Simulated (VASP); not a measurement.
# TiSe2: relaxed cell and zone-centre modes, part 2 of 2

What lattice and vibrations does TiSe2 have at one level of theory? The starting structure is a measured crystal structure from the Crystallography Open Database. All runs use PBEsol.

VASP 6.6.1.

So far. Step 2 (Relaxation): The relaxed cell holds 20.699 Å³ an atom, with a = 3.476 Å (-1.7 % against the database cell) and c = 5.936 Å (-1.1 % against the database cell). Pressures at 0.985 and 1.015 times this volume, from two more relaxations that aren't shown, give a bulk modulus of 33.0 GPa. Step 3 (Modes of the relaxed cell): The zone-centre modes at 20.699 Å³ an atom are A2u 309.1, A1g 198.9, Eu 159.5, Eg 139.5 cm⁻¹.

## (4) Modes at 0.97 of that volume (continued)

Level of this step: PBEsol, no spin polarisation; plane waves and PAW (Se, Ti_sv) (VASP).

OUTCAR, selected parts (step 4):

```text
  Total        0.4662281      0.4662281      0.4710096      0.0000000     -0.0000000      0.0000000
  in kB       12.4015567     12.4015567     12.5287424      0.0000000     -0.0000000      0.0000000
  external PRESSURE =      12.4439519 kB  Pullay stress =       0.0000000 kB

 POSITION                                       TOTAL-FORCE (eV/Angst)
 -----------------------------------------------------------------------------------
      1.72662      0.99686      4.28058        -0.000000      0.000000      0.003371
     -0.00000      1.99373      1.55184         0.000000      0.000000     -0.003371
      0.00000      0.00000      0.00000         0.000000      0.000000      0.000000
 -----------------------------------------------------------------------------------
    total drift:                               -0.000000     -0.000000      0.000000

[... 1 part as in an earlier step ...]

[... 1 further part left out ...]
```

The zone-centre modes at 20.078 Å³ an atom are A2u 317.3, A1g 204.8, Eu 165.2, Eg 141.6 cm⁻¹.

## (5) Modes at 1.03 of that volume

Shape and positions were first relaxed at this volume, in a run that isn't shown.

Input file INCAR:

```
SYSTEM = TiSe2
PREC = Accurate
ENCUT = 500
EDIFF = 1E-08
NELM = 100
ISMEAR = 0
SIGMA = 0.05
LREAL = .FALSE.
ALGO = Normal
GGA = PS
NBANDS = 18
LASPH = .TRUE.
LORBIT = 11
LWAVE = .FALSE.
LCHARG = .FALSE.
KPAR = 4
IBRION = 8
ISIF = 2
```

Input file POSCAR:

```
TiSe2
1.0
    3.4923443477      0.0000000000      0.0000000000
   -1.7461721738      3.0244589240      0.0000000000
    0.0000000000      0.0000000000      6.0552708575
Se Ti
2 1
Direct
    0.6666666667      0.3333333333      0.7449510522
    0.3333333333      0.6666666667      0.2550489478
    0.0000000000      0.0000000000      0.0000000000
```

Input file KPOINTS:

```
Automatic mesh
0
Gamma
14 14 8
0 0 0
```

Potentials, in the order of the species: Se and Ti_sv (PBE family, release 64).

Run with:

```bash
$ mpirun -np 4 vasp_std
```

Output:

```text
[... set-up lines as in an earlier step ...]
 entering main loop
       N       E                     dE             d eps       ncg     rms          rms(c)
DAV:   1     0.196901943332E+03    0.19690E+03   -0.11232E+04  6048   0.127E+03
DAV:   2    -0.303470418865E+01   -0.19994E+03   -0.19499E+03  6506   0.332E+02
DAV:   3    -0.217447837777E+02   -0.18710E+02   -0.18256E+02  8676   0.962E+01
DAV:   4    -0.224591870393E+02   -0.71440E+00   -0.71270E+00  7816   0.174E+01
[...]
DAV:  16    -0.194577033454E+02   -0.47768E-07   -0.16405E-07  7626   0.278E-03    0.706E-04
DAV:  17    -0.194577033171E+02    0.28341E-07   -0.39027E-08  5646   0.151E-03    0.876E-04
DAV:  18    -0.194577033208E+02   -0.36903E-08   -0.49051E-08  5332   0.154E-03
   1 F= -.19457703E+02 E0= -.19457118E+02  d E =-.117116E-02
 Linear response reoptimize wavefunctions to high precision
DAV:   1    -0.194577033194E+02    0.14288E-08   -0.12111E-09  3986   0.274E-04
DAV:   2    -0.194577033193E+02    0.81855E-11   -0.14113E-10  3732   0.114E-04
 Linear response DOF=           4
 Linear response progress:
[...]
RMM:  27    -0.694987481932E+00   -0.13539E-07   -0.46585E-07 34276   0.504E-04    0.354E-05
RMM:  28    -0.694987487083E+00   -0.51516E-08   -0.41795E-07 33114   0.481E-04    0.372E-05
RMM:  29    -0.694987508720E+00   -0.21637E-07   -0.36733E-07 36445   0.460E-04    0.396E-05
 first order change of Fermi-energy  -0.38326E-04
 force on displaced ion       3 direction 1 :  -3.158   0.000   0.000
 Linear response progress:
  Degree of freedom:   4/  4
       N       E                     dE             d eps       ncg     rms          rms(c)
RMM:   1    -0.756269498204E+00   -0.75627E+00    0.19007E+01  6067   0.137E+02
RMM:   2    -0.724946673300E+00    0.31323E-01   -0.31036E-01 10063   0.429E+00    0.241E-01
RMM:   3    -0.721780204685E+00    0.31665E-02   -0.28269E-02 11788   0.104E+00    0.123E-01
RMM:   4    -0.721913954723E+00   -0.13375E-03   -0.17861E-02 13565   0.463E-01    0.448E-02
[...]
RMM:  35    -0.723535164198E+00   -0.12895E-07   -0.59609E-07 14497   0.669E-04    0.790E-05
RMM:  36    -0.723535173873E+00   -0.96742E-08   -0.57597E-07 13191   0.639E-04    0.841E-05
RMM:  37    -0.723535182400E+00   -0.85276E-08   -0.28905E-07 14684   0.613E-04    0.857E-05
 first order change of Fermi-energy   0.10637E-02
 force on displaced ion       3 direction 3 :   0.000  -0.000 -12.278
 Linear response finished
```

The job ended after 22 min (4 MPI ranks of AMD EPYC 7R43, shared host; peak memory 6.5 GiB).

Parts of OUTCAR (step 5):

```text
  Total       -0.3450269     -0.3450269     -0.2529417     -0.0000000      0.0000000      0.0000000
  in kB       -8.6430148     -8.6430148     -6.3362566     -0.0000000      0.0000000      0.0000000
  external PRESSURE =      -7.8740954 kB  Pullay stress =       0.0000000 kB

 POSITION                                       TOTAL-FORCE (eV/Angst)
 -----------------------------------------------------------------------------------
      1.74617      1.00815      4.51088        -0.000000     -0.000000     -0.006423
     -0.00000      2.01631      1.54439         0.000000      0.000000      0.006423
      0.00000      0.00000      0.00000         0.000000      0.000000      0.000000
 -----------------------------------------------------------------------------------
    total drift:                                0.000000      0.000000     -0.000000

[... 1 part as in an earlier step ...]

[... 1 further part left out ...]
```

The zone-centre modes at 21.320 Å³ an atom are A2u 301.4, A1g 194.2, Eu 152.7, Eg 138.0 cm⁻¹.

## (6) Comparison

```csv
run,volume (Å³/atom),A2u,A1g,Eu,Eg,core minutes
relaxation,20.699,-,-,-,-,2.2
modes of the relaxed cell,20.699,309.1,198.9,159.5,139.5,82.9
modes at 0.97 of that volume,20.078,317.3,204.8,165.2,141.6,77.7
modes at 1.03 of that volume,21.32,301.4,194.2,152.7,138.0,86.3
```

Modes are in cm⁻¹, degenerate ones as one, matched by symmetry and order. A number in brackets counts the listed modes of one symmetry from the lowest. The symmetry labels come from an automatic analysis and can be wrong where levels nearly coincide. Core minutes are wall time times ranks of the run shown, on a shared host.

## (7) Summary of results

| Item | Value |
| --- | --- |
| relaxed volume | 20.70 Å³/atom |
| bulk modulus from two volumes | 33.0 GPa |
| mode A2u | 309.1 cm⁻¹ |
| mode A1g | 198.9 cm⁻¹ |
| mode Eu | 159.5 cm⁻¹ |
| mode Eg | 139.5 cm⁻¹ |
| Grüneisen parameter of A2u | 0.86 |
| Grüneisen parameter of A1g | 0.89 |
| Grüneisen parameter of Eu | 1.30 |
| Grüneisen parameter of Eg | 0.43 |

What this shows: At the PBEsol level TiSe2 relaxes to 20.70 Å³ an atom. The mode Grüneisen parameters, from the cells at 0.97 and 1.03 of the volume, run from 0.43 (Eg) to 1.30 (Eu). At a gap this small, or none, the modes can hang strongly on the k mesh, which isn't tested here. The bonds form layers, and no dispersion term is on, so the spacing, the stiffness across it and any mode in which layers move against each other are unreliable. The frequencies are harmonic; if the crystal really has a gap, the splitting of its polar modes by their long-range field is missing too. All values are for a static lattice. Further runs on this material are not shown.

[Lines on the potential files, build, host, timing and source positions are cut from VASP's logs without a mark.]

[Logs are printed without paths, hosts, clocks, repeated set-up lines and the standing remarks that a program may print on its own settings, such as how far it seeks lower states.]

[Hosts, paths, dates, database ids (printed as entryN), source tags and the programs' standing remarks are cut or masked in the printed files.]
